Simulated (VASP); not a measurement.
Input of a VASP 6.6.1 run:

Contents of INCAR:

```
SYSTEM = MgTl
ALGO = Fast
EDIFF = 1E-7
ENCUT = 520
GGA = PS
ISIF = 2
ISMEAR = 0
LASPH = .True.
LCHARG = .True.
LELF = .True.
LREAL = .False.
LVHAR = .True.
LWAVE = .False.
NBANDS = 23
NELM = 60
PREC = Accurate
SIGMA = 0.1
```

File KPOINTS:

```
k-points
0
Gamma
  6 6 2
  0 0 0
```

Contents of POSCAR:

```
MgTl
1.0
    3.3092988443      0.0000000000      0.0000000000
   -1.6546494222      2.8659368679      0.0000000000
    0.0000000000      0.0000000000      9.4021424576
Mg Tl
2 2
Direct
    0.3333333300      0.6666666700      0.6381350000
    0.6666666700      0.3333333300      0.3618650000
    0.6666666700      0.3333333300      0.8871940000
    0.3333333300      0.6666666700      0.1128060000
```

Potentials or basis: VASP PAW PBE potentials, release 64 (Mg, Tl_d).

The run is started by

```console
$ cat potpaw_PBE.64/Mg/POTCAR potpaw_PBE.64/Tl_d/POTCAR > POTCAR
$ mpirun -np 1 vasp_std > vasp.out
```

Task: Predict the band gap on the k mesh.

Result: None (metal or under the smearing width).

Task: Estimate the largest force.

Result: 2.344 eV/Å.

Task: Predict the pressure.

Result: 9.9 GPa.

Stress tensor (GPa, compression positive):
```
 7.12  0.00  0.00
 0.00  7.12  0.00
 0.00  0.00 15.54
```

Caveat: the k mesh is coarse (spacing up to 0.37 Å⁻¹), so the values aren't converged; the PAW data sets were made with another functional, which shifts forces and pressure a little. Spin-orbit coupling is left out, which matters for the levels of Tl.

The PBEsol single point behind this (4 atoms in its input) took 29 s of wall time on one MPI rank of Intel Xeon Platinum 8488C (Sapphire Rapids). The host was shared with other jobs.
